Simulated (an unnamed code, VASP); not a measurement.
## Gd (Gadolinium) in two plane-wave programs

Aim: how closely do two programs agree when they are given the same cell, functional and k mesh?

Calculated with the unnamed code; plane waves, with VASP 6.6.1 beside it; single point at PBEsol, single point at PBE and single point at r2SCAN.

### Step 1. The structure

Symmetry: P6_3/mmc, No. 194, hexagonal system. The conventional cell has a = 3.636 Å, b = 3.636 Å, c = 5.783 Å, α = 90.00°, β = 90.00°, γ = 120.00°. Gd has 12 Gd at 3.57 to 3.64 Å nearest.

### Step 2. The unnamed code: single point, PBEsol

The unnamed code runs on its default PAW (the set named soft_2) files.

With cell and atoms fixed, the geometry can't cause a difference; cores, projectors, grids and the points listed under the comparison can.

input.yaml reads:

```yaml
crystal:
  lattice:
    - [3.636, 0.0, 0.0]
    - [-1.818, 3.1488683682, 0.0]
    - [0.0, 0.0, 5.7826]
  atoms:
    - { symbol: Gd, position: [0.6666666667, 0.3333333333, 0.75], spin: 8.4 }
    - { symbol: Gd, position: [0.3333333333, 0.6666666667, 0.25], spin: 8.4 }
hamiltonian:
  xc: pbesol
  pseudopotentials: { kind: paw }
magnetization:
  spin_polarized: true
kpoints:
  mp_grid: { grid: [14, 14, 8] }
scf:
  occupations: { method: methfessel_paxton, width: 0.15 }
  n_extra_bands: 14
output:
  forces: true
  stress: true
  eigenvalues: true
```

Launch:

```bash
dft run input.yaml --threads 2 --pin off --max-ram 4608MiB --backend cpu --events-out ev --progress --plain --runs-dir out
```

Numbers of over 12 decimals in the logs are rounded to 6 here.

What it wrote:

```text
Warning: where an SCF of this run starts from atoms to list the orders of its open shells, Gd (sites 0, 1, from 0) starts with 6.64 μB on its 4f shell and 0.64 μB on its 5d shell, in the place of the 8.40 μB that the deck gives it: its open shells can hold no more by Hund's first rule. To start from spheres of the given moment, type scf.initial_density.shell_occupations: []
scf.n_extra_bands = 14 over 18 filled bands (N_el = 36.0): the run solves 32 bands
Engine: dft, aarch64-unknown-linux-gnu
Pseudopotentials: kind: paw
Pseudopotential: Gd, paw, valence charge 18, recommended cutoff 420 eV (normal), Gd.paw
Functional definition: PBEsol
  exchange = pbesol_x
  correlation = pbesol_c
Crystal: 2 atoms, lattice volume = 66.207 Å³
Basis set: ecut = 420 eV, 1291 PW (Γ), exchange–correlation on 50×50×80 points (8 copies of the dense FFT grid, shifted against one another)
Bands: 32, of which v1, the nominal top of the filled ones, is band 18 counted from 1 (17 counted from 0)
Symmetry: 24 space group operations
Space group: P63/mmc (ITA 194), of the structure as read, at distance tolerance 4.0e-5 Å
Magnetic group: BNS 194.263 (UNI 1493), of the structure as read, at distance tolerance 4.0e-5 Å
k-points: 120 of 1568
Non-local potential: Gd, projectors of the file, l = 0: 3, l = 1: 2, l = 2: 2, l = 3: 3
PAW form: soft (Blöchl's): semilocal exchange-correlation on the pseudo side does not see the compensation charge
PAW frozen core: Gd, regenerated for the run's functional, and the local potential with it (the file was generated under x = pbe(κ = 0.804, μ = 0.219515), c = pbe(β = 0.066725))
PAW one-centre angular grid: Gd, 590 points (default); XC on 64 Gauss nodes
Initial density: superposition of atomic densities (chi_scale 0.1, normalization cell)
Starting moments: Σ|m| = 16.8 μB on 2 of 2 sites
Initial wavefunctions: pseudopotential atomic-orbital guess
Functional: x = pbesol(κ = 0.804, μ = 0.123457), c = pbesol(β = 0.046)
iter 1 solved again at ethr=1.08e-3 eV; its pass at ethr=3.10e-3 eV (dr2=3.88e-1 eV) is discarded
SCF iter   1: F=—  HF=-18455.446049 eV  |F-HF|=—  |Δ(HF+E_count)|=         —  Δρ=2.84e-2 (↑8.58e-3 ↓2.84e-2)  dr2=3.84e-1  dr2_m=1.82e-1  M=14.642 μB ∫|m|=14.642 μB  β_m=0.30  ethr=1.08e-3  ⟨swp⟩=1.0  Hψ=36222  notcnv=0
Mixer restart at iter 1: flushing history
preconditioner: auto → Kerker (q_TF=auto, 2.465 Å⁻¹)  [metal: Δε(μ)=0.001 eV  Ē_g=11.670 eV  σ=0.150 eV  W_gap=0.00  n_scr=22 (ndim 8)  ℏωp=25.8 eV  f_vac=0.000  D(μ)=7.61/eV (n_scr^D=110)]
spin=Collinear: Kerker preconditioning applied to the charge; magnetization (m = ρ↑ − ρ↓) channel mixes plain (no charge-response kernel on spin).
SCF iter   2: F=—  HF=-18455.582992 eV  |F-HF|=—  |Δ(HF+E_count)|=   1.37e-1  Δρ=2.39e-2 (↑7.61e-3 ↓2.39e-2)  dr2=2.79e-1  dr2_m=1.32e-1  M=14.707 μB ∫|m|=14.707 μB  β_m=0.37  ethr=1.07e-3  ⟨swp⟩=1.5  Hψ=8838  notcnv=0
SCF iter   3: F=—  HF=-18455.846298 eV  |F-HF|=—  |Δ(HF+E_count)|=   2.63e-1  Δρ=1.19e-2 (↑2.82e-3 ↓1.19e-2)  dr2=9.91e-2  dr2_m=2.54e-2  M=14.976 μB ∫|m|=14.976 μB  β_m=0.53  ethr=7.75e-4  ⟨swp⟩=2.7  Hψ=15849  notcnv=0  defer=193
SCF iter   4: F=—  HF=-18455.919962 eV  |F-HF|=—  |Δ(HF+E_count)|=   7.37e-2  Δρ=3.20e-3 (↑1.29e-3 ↓3.20e-3)  dr2=4.75e-3  dr2_m=1.88e-3  M=15.174 μB ∫|m|=15.174 μB  β_m=0.77  ethr=2.75e-4  ⟨swp⟩=2.4  Hψ=16536  notcnv=0  defer=189
SCF iter   5: F=—  HF=-18455.927221 eV  |F-HF|=—  |Δ(HF+E_count)|=   7.26e-3  Δρ=9.67e-4 (↑5.09e-4 ↓9.67e-4)  dr2=1.04e-3  dr2_m=2.00e-4  M=15.221 μB ∫|m|=15.221 μB  β_m=0.88  ethr=1.32e-5  ⟨swp⟩=2.0  Hψ=14920  notcnv=0  defer=174
SCF iter   6: F=—  HF=-18455.927771 eV  |F-HF|=—  |Δ(HF+E_count)|=   5.49e-4  Δρ=1.89e-4 (↑1.89e-4 ↓1.74e-4)  dr2=2.46e-5  dr2_m=1.47e-5  M=15.248 μB ∫|m|=15.248 μB  β_m=0.94  ethr=2.90e-6  ⟨swp⟩=2.0  Hψ=12257  notcnv=0  defer=174
SCF iter   7: F=—  HF=-18455.927831 eV  |F-HF|=—  |Δ(HF+E_count)|=   5.99e-5  Δρ=4.88e-5 (↑4.88e-5 ↓4.79e-5)  dr2=5.54e-7  dr2_m=1.26e-6  M=15.260 μB ∫|m|=15.260 μB  β_m=0.97  ethr=6.82e-8  ⟨swp⟩=2.3  Hψ=12539  notcnv=0  defer=174
SCF iter   8: F=—  HF=-18455.907652 eV  |F-HF|=—  |Δ(HF+E_count)|=         —  Δρ=2.97e-3 (↑6.98e-4 ↓2.97e-3)  dr2=4.61e-3  dr2_m=1.58e-3  M=15.346 μB ∫|m|=15.346 μB  β_m=0.97  ethr=1.54e-9  ⟨swp⟩=2.1  Hψ=12371  notcnv=0  defer=174
Mixer restart at iter 8: flushing history
iteration 8: the input's own smearing fills from here on; a Gaussian of 0.15 eV has filled iterations ahead of it
SCF iter   9: F=—  HF=-18455.911779 eV  |F-HF|=—  |Δ(HF+E_count)|=   4.13e-3  S|Δr|=    0.00e0  Δρ=3.83e-3 (↑1.34e-3 ↓3.83e-3)  dr2=1.32e-2  dr2_m=1.17e-3  M=15.291 μB ∫|m|=15.291 μB  β_m=0.55  ethr=1.54e-9  ⟨swp⟩=6.0  Hψ=28809  notcnv=0  defer=174  recentre
SCF iter  10: F=—  HF=-18455.907464 eV  |F-HF|=—  |Δ(HF+E_count)|=   4.32e-3  S|Δr|=    0.00e0  Δρ=1.86e-3 (↑4.70e-4 ↓1.86e-3)  dr2=2.35e-3  dr2_m=4.95e-4  M=15.354 μB ∫|m|=15.354 μB  β_m=0.60  ethr=1.54e-9  ⟨swp⟩=5.7  Hψ=30806  notcnv=0  defer=160
SCF iter  11: F=—  HF=-18455.906931 eV  |F-HF|=—  |Δ(HF+E_count)|=   5.33e-4  S|Δr|=    0.00e0  Δρ=2.07e-4 (↑9.81e-5 ↓2.07e-4)  dr2=4.14e-5  dr2_m=7.54e-6  M=15.351 μB ∫|m|=15.351 μB  β_m=0.80  ethr=1.54e-9  ⟨swp⟩=4.3  Hψ=21088  notcnv=0  defer=160
SCF iter  12: F=—  HF=-18455.906936 eV  |F-HF|=—  |Δ(HF+E_count)|=   4.96e-6  S|Δr|=    0.00e0  Δρ=1.25e-4 (↑1.47e-5 ↓1.25e-4)  dr2=8.01e-6  dr2_m=2.22e-6  M=15.352 μB ∫|m|=15.352 μB  β_m=0.90  ethr=1.54e-9  ⟨swp⟩=3.5  Hψ=16332  notcnv=0  defer=160
SCF iter  13: F=—  HF=-18455.906935 eV  |F-HF|=—  |Δ(HF+E_count)|=   5.77e-7  S|Δr|=    0.00e0  Δρ=2.10e-5 (↑5.58e-6 ↓2.10e-5)  dr2=2.58e-7  dr2_m=6.95e-8  M=15.353 μB ∫|m|=15.353 μB  β_m=0.92  ethr=1.54e-9  ⟨swp⟩=2.0  Hψ=12397  notcnv=0  defer=160
SCF iter  14: F=-18455.906936 eV  HF=-18455.906936 eV  |F-HF|=1.02e-8  |Δ(HF+E_count)|=   1.06e-7  S|Δr|=    0.00e0  Δρ=4.05e-6 (↑2.61e-6 ↓4.05e-6)  dr2=1.62e-8  dr2_m=4.89e-9  M=15.353 μB ∫|m|=15.353 μB  ethr=2.78e-10  ⟨swp⟩=8.3  Hψ=32228  notcnv=0
SCF 1 converged in 14 iterations: F = -18455.906936 eV  dr2 = 1.62e-8
  greatest PAW one-centre occupation: 0.999 electrons in one spin orbital (limit 2), on the Gd atom at site 1 (counted from 0), in its partial waves of l = 0
this state was not tested for a lower state beside it, because cold or Methfessel-Paxton smearing, or corrected tetrahedra, fill the levels in a way that the test cannot read (fill_not_monotonic; see scf.lower_state_search)
SCF converged after 14 iterations
Magnetization: 15.3534 μB (25.6767 up, 10.3233 down)
Absolute magnetization: 15.3534 μB (∫|ρ↑−ρ↓|)
Spin contamination: 0.0140 ħ² per cell (⟨S²⟩ above its minimum at these occupations)
Per-site moments (μB) at R_I (Å): [(7.379539, 1.473869), (7.379539, 1.473869)]
Free energy (F): -18455.906936 eV
Harris-Foulkes:  -18455.906936 eV  (|F-HF|=1.02e-8)
Internal energy: -18455.914976 eV  (E = F + TS)
E sigma→0 (E₀):  -18455.908946 eV
Entropy (-TS):   0.008041 eV (4.020 meV/atom)
Fermi energy:    12.081097 eV
--- Per-component energies (eV) ---
  E_band       = -69.965635
  E_kinetic    = 804.873896
  E_local      = -4245.281328  (includes V_loc(G=0)·N_el)
  E_nonlocal   = 585.058234
  E_hartree    = 1750.190430
  E_xc         = -461.739943
  E_vxc        = -502.812575  (∫ρ·V_xc dr)
  E_paw        = -12694.209317  (= ΣΔE_a)
  E_vpaw       = -212.186806  (= ΣTr[D̂ρ^β])
  E_aug_tail   = 0.000000  (compensation charges beyond the density's cutoff)
  E_ewald      = -4196.129290
  E_core_change = 1.322342  (= ΣΔE_core)
  E_smearing   = 0.008041  (= −TS)
  E_closure    = -0.000000  (closes the sum)
  Σ components = -18455.906936   (vs F -18455.906936, Δ=0.00e0)
--- Forces (eV/Å), atoms counted from 1 ---
  atom   1  Gd     0.00000000     0.00000000     0.00000000
  atom   2  Gd    -0.00000000    -0.00000000     0.00000000
  max |Σ_I F_I| component: 1.73e-18 eV/Å
--- Stress (GPa, compression-positive) ---
       -1.938201       0.000000       0.000000
       -0.000000      -1.938201       0.000000
        0.000000       0.000000      -1.766751
  P = ⅓ Tr σ = -1.8811 GPa (-18.811 kbar)
--- Band table (eV; the first three rows and the last of 240) ---
  k-point 0 ↑: bands = [... 14 lower, 7.3364, 7.3364, 7.3570, 7.3587, 7.3587, 7.3952, 7.3952, 7.4252, ... 10 higher]
  k-point 1 ↑: bands = [... 14 lower, 7.3495, 7.3495, 7.3540, 7.3540, 7.3558, 7.4019, 7.4019, 7.4254, ... 10 higher]
  k-point 2 ↑: bands = [... 14 lower, 7.3334, 7.3514, 7.3742, 7.3742, 7.4107, 7.4107, 7.4260, 7.4298, ... 10 higher]
  k-point 119 ↓: bands = [... 14 lower, 12.4860, 12.4860, 12.4964, 12.4964, 12.5850, 12.5850, 12.6690, 12.6690, ... 10 higher]
```

The job ended after 28 s (2 threads of Arm Neoverse V1, shared host; peak memory 0.62 GiB).

Reading the cycles: dr2 is the Hartree energy of the density residual (eV), the measure of convergence; HF is the Harris–Foulkes estimate of the energy, which meets the free energy F at convergence.

The run ends at a pressure of -1.88 GPa.

### Step 3. VASP: single point, PBEsol

The same cell, functional, mesh and smearing now go to VASP, with its own data sets and cutoff.

Lines of VASP's logs that name or quote its potential files are left out.

INCAR reads:

```
SYSTEM = Gd
PREC = Accurate
ENCUT = 420
EDIFF = 1E-07
NELM = 200
ISMEAR = 1
SIGMA = 0.15
LREAL = .FALSE.
ALGO = Normal
GGA = PS
NBANDS = 35
ISPIN = 2
MAGMOM = 8.4 8.4
LASPH = .TRUE.
LMAXMIX = 6
AMIX = 0.2
BMIX = 1E-04
AMIX_MAG = 0.8
BMIX_MAG = 1E-04
LORBIT = 11
LWAVE = .FALSE.
LCHARG = .FALSE.
KPAR = 4
```

POSCAR reads:

```
Gd
1.0
    3.6360000000      0.0000000000      0.0000000000
   -1.8180000000      3.1488683682      0.0000000000
    0.0000000000      0.0000000000      5.7826000000
Gd
2
Direct
    0.6666666667      0.3333333333      0.7500000000
    0.3333333333      0.6666666667      0.2500000000
```

KPOINTS reads:

```
Automatic mesh
0
Gamma
14 14 8
0 0 0
```

Potentials, in the order of the species: Gd (PBE family, release 64).

Launch:

```bash
mpirun -np 4 vasp_std
```

What it wrote:

```text
[banner, memory and clock lines left out]
running    4 mpi-ranks, on    1 nodes
 distrk:  each k-point on    1 cores,    4 groups
 distr:  one band on    1 cores,    1 groups

 POSCAR found type information on POSCAR Gd
 POSCAR found :  1 types and       2 ions
|                                                                             |
|               ----> ADVICE to this user running VASP <----                  |
|                                                                             |
|     You enforced a specific xc type in the INCAR file but a different       |
|     [... a line on the potential file left out ...]
|     I HOPE YOU KNOW WHAT YOU ARE DOING!                                     |
|                                                                             |

 LDA part: xc-table for (Slater+PW92), standard interpolation
 POSCAR, INCAR and KPOINTS ok, starting setup
 FFT: planning ... GRIDC
 FFT: planning ... GRID_SOFT
 FFT: planning ... GRID
 WAVECAR not read
 entering main loop
       N       E                     dE             d eps       ncg     rms          rms(c)
DAV:   1     0.237297934560E+03    0.23730E+03   -0.10650E+04 24565   0.420E+03
DAV:   2     0.331333978473E+02   -0.20416E+03   -0.17821E+03 23505   0.385E+02
DAV:   3    -0.116610408829E+02   -0.44794E+02   -0.43036E+02 26431   0.136E+02
DAV:   4    -0.190934653985E+02   -0.74324E+01   -0.73496E+01 32246   0.478E+01
DAV:   5    -0.199332488134E+02   -0.83978E+00   -0.83611E+00 32296   0.161E+01    0.524E+01
DAV:   6    -0.234223781709E+02   -0.34891E+01   -0.77809E+00 26702   0.752E+01    0.374E+01
DAV:   7    -0.239773561730E+02   -0.55498E+00   -0.15534E+00 30581   0.160E+01    0.446E+01
DAV:   8    -0.240043858738E+02   -0.27030E-01   -0.21689E-01 32696   0.305E+00    0.591E+01
DAV:   9    -0.240275651273E+02   -0.23179E-01   -0.37440E-02 30037   0.168E+00    0.333E+01
DAV:  10    -0.240216184298E+02    0.59467E-02   -0.81874E-02 25694   0.381E+00    0.358E+00
DAV:  11    -0.240227472327E+02   -0.11288E-02   -0.78174E-03 31370   0.479E-01    0.393E+00
DAV:  12    -0.240228651423E+02   -0.11791E-03   -0.30101E-04 27405   0.143E-01    0.308E+00
DAV:  13    -0.240228705530E+02   -0.54107E-05   -0.23909E-04 26144   0.160E-01    0.192E+00
DAV:  14    -0.240228409132E+02    0.29640E-04   -0.49016E-04 24455   0.234E-01    0.656E-02
DAV:  15    -0.240228508416E+02   -0.99284E-05   -0.80662E-05 30311   0.532E-02    0.165E-01
DAV:  16    -0.240228505210E+02    0.32064E-06   -0.28506E-06 27421   0.104E-02    0.138E-01
DAV:  17    -0.240228505750E+02   -0.53990E-07   -0.41332E-07 22050   0.722E-03
   1 F= -.24022851E+02 E0= -.24025453E+02  d E =0.780627E-02  mag=    15.3552
```

Hardware: 4 MPI ranks of Intel Xeon Platinum 8488C (Sapphire Rapids), shared host.

From OUTCAR (step 3):

```text
ion  position               nearest neighbor table
   1  0.667  0.333  0.750-
   2  0.333  0.667  0.250-

  LATTYP: Found a hexagonal cell.
 ALAT       =     3.6360000000
 C/A-ratio  =     1.5903740374

 Subroutine GETGRP returns: Found 24 space group operations
 (whereof 12 operations were pure point group operations)

The static configuration has the point symmetry D_3d.
 The point group associated with its full space group is D_6h.

 Found    120 irreducible k-points:

   k-points           NKPTS =    120   k-points in BZ     NKDIM =    120   number of bands    NBANDS=     35

   dimension x,y,z NGX =    24 NGY =   24 NGZ =   40
   dimension x,y,z NGXF=    48 NGYF=   48 NGZF=   80

   ENCUT  =  420.0 eV  30.87 Ry    5.56 a.u.   6.08  6.08  9.66*2*pi/ulx,y,z

   NELECT =      36.0000    total number of electrons

 k-points in reciprocal lattice and weights: Automatic mesh
   0.00000000  0.00000000  0.00000000       0.001
   0.07142857  0.00000000  0.00000000       0.004
   0.14285714 -0.00000000  0.00000000       0.004
   0.21428571 -0.00000000  0.00000000       0.004
   0.28571429  0.00000000  0.00000000       0.004
   0.35714286 -0.00000000  0.00000000       0.004
   0.42857143 -0.00000000  0.00000000       0.004
   0.50000000  0.00000000  0.00000000       0.002
   0.07142857  0.07142857  0.00000000       0.004
[...]
0.28571429  0.28571429  0.50000000       0.004
   0.35714286  0.28571429  0.50000000       0.004

 average (electrostatic) potential at core
       1 -42.8522       2 -42.8522

 E-fermi :   2.8104

 spin component 1
 k-point     1 :       0.0000    0.0000    0.0000
  band No.  band energies     occupation
    ...
     20      -1.9615      1.00000
     21      -1.9615      1.00000
     22      -1.9315      1.00000
     23      -1.9264      1.00000
     24       0.3192      1.00000
     25       3.8566     -0.00000
     26       4.1170     -0.00000
     27       4.1170     -0.00000
     28       4.2867     -0.00000
     29       4.7445     -0.00000
    ...

 k-point     2 :       0.0714    0.0000    0.0000
  band No.  band energies     occupation
    ...
     20      -1.9651      1.00000
     21      -1.9629      1.00000
     22      -1.9366      1.00000
     23      -1.9310      1.00000
     24       0.4388      1.00000
     25       3.6869     -0.00000
     26       3.8081     -0.00000
     27       4.2368     -0.00000
     28       4.5191     -0.00000
     29       4.6302     -0.00000
    ...

 k-point     3 :       0.1429   -0.0000    0.0000
  band No.  band energies     occupation
    ...
     20      -1.9706      1.00000
     21      -1.9498      1.00000
     22      -1.9395      1.00000
     23      -1.8024      1.00000
     24       0.7647      1.00000
     25       3.2566     -0.00011
     26       3.3623     -0.00000
     27       4.2955     -0.00000
     28       4.5899     -0.00000
     29       4.8542     -0.00000
    ...

 k-point     4 :       0.2143   -0.0000    0.0000
  band No.  band energies     occupation
    ...
     21      -1.9697      1.00000
     22      -1.9421      1.00000
     23      -1.2783      1.00000
     24       1.1738      1.00000
     25       2.7284      0.89493
     26       2.9552     -0.02110
     27       3.9745     -0.00000
     28       4.5455     -0.00000
     29       4.6018     -0.00000
     30       5.1574     -0.00000
    ...

 k-point     5 :       0.2857    0.0000    0.0000
  band No.  band energies     occupation
    ...
     22      -1.9412      1.00000
     23      -0.6426      1.00000
     24       1.4002      1.00000
     25       2.2301      1.00000
     26       2.7413      0.84778
     27       3.8657     -0.00000
     28       4.2774     -0.00000
     29       4.2962     -0.00000
     30       5.9066      0.00000
     31       5.9191      0.00000
    ...

 k-point     6 :       0.3571   -0.0000    0.0000
  band No.  band energies     occupation
    ...
     22      -1.9397      1.00000
     23      -0.0143      1.00000
     24       1.3168      1.00000
     25       1.8350      1.00000
     26       2.6832      1.00133
     27       4.0555     -0.00000
     28       4.0711     -0.00000
     29       4.1149     -0.00000
     30       6.6791      0.00000
     31       6.7757      0.00000
    ...

  Total       -1.0234587     -1.0234587     -0.9410227      0.0000000     -0.0000000      0.0000000
  in kB      -24.7673397    -24.7673397    -22.7724170      0.0000000     -0.0000000      0.0000000
  external PRESSURE =     -24.1023655 kB  Pullay stress =       0.0000000 kB

  energy-cutoff  :      420.00
  volume of cell :       66.21
      direct lattice vectors                 reciprocal lattice vectors
     3.636000000  0.000000000  0.000000000     0.275027503  0.158787203  0.000000000
    -1.818000000  3.148868368  0.000000000     0.000000000  0.317574405  0.000000000
     0.000000000  0.000000000  5.782600000     0.000000000  0.000000000  0.172932591

 POSITION                                       TOTAL-FORCE (eV/Angst)
 -----------------------------------------------------------------------------------
      1.81800      1.04962      4.33695        -0.000000     -0.000000      0.000000
     -0.00000      2.09925      1.44565         0.000000      0.000000      0.000000
 -----------------------------------------------------------------------------------
    total drift:                                0.000000     -0.000000      0.000000

  FREE ENERGIE OF THE ION-ELECTRON SYSTEM (eV)
  ---------------------------------------------------
  free  energy   TOTEN  =       -24.0228505750 eV

  energy  without entropy=      -24.0306568479  energy(sigma->0) =      -24.02545267

 total charge
# of ion       s       p       d       f       tot
--------------------------------------------------
    1        2.072   5.545   0.576   6.974  15.167
    2        2.072   5.545   0.576   6.974  15.167
--------------------------------------------------
tot          4.144  11.090   1.152  13.948  30.334

 magnetization (x)
# of ion       s       p       d       f       tot
--------------------------------------------------
    1        0.005  -0.042   0.229   6.829   7.021
    2        0.005  -0.042   0.229   6.829   7.021
--------------------------------------------------
tot          0.009  -0.084   0.458  13.658  14.041

[... 6 further parts left out ...]
```

The magnetic state follows from one typed start and may not be the lowest. Without U or exact exchange the f electrons of Gd come out too delocalised, which can shrink the cell and pin f bands at the Fermi level.

### Step 4. Comparison

Known differences besides the PAW data sets themselves: the unnamed code makes its cores anew for this functional, VASP keeps those of its PBE data sets; site moments are counted in spheres of each program's own size. Total energies have different zeros and are not compared.

Both answers:

```tsv
quantity	unnamed code	VASP	difference
pressure (GPa)	-1.88	-2.41	+0.53
total moment (μB)	15.35	15.36	0.00
moment on Gd1 (μB)	7.38	7.02	+0.36
moment on Gd2 (μB)	7.38	7.02	+0.36
```

### Step 5. Further runs

An all-electron run, which needs no data sets, serves as referee.

```tsv
run	difference in moment on Gd1 (μB)
as above	0.36
The unnamed code's all-electron LAPW method	0.49
```

The further unnamed-code run took 85 s on 2 threads of Arm Neoverse V1, shared host.

(Continued in part 2 of 2.)

[Lines on the potential files, build, host, timing and source positions are cut from VASP's logs without a mark.]

[Logs are printed without paths, hosts, clocks, repeated set-up lines and the standing remarks that a program may print on its own settings, such as how far it seeks lower states.]

[Hosts, paths, dates, database ids (printed as entryN), source tags and the programs' standing remarks are cut or masked in the printed files.]
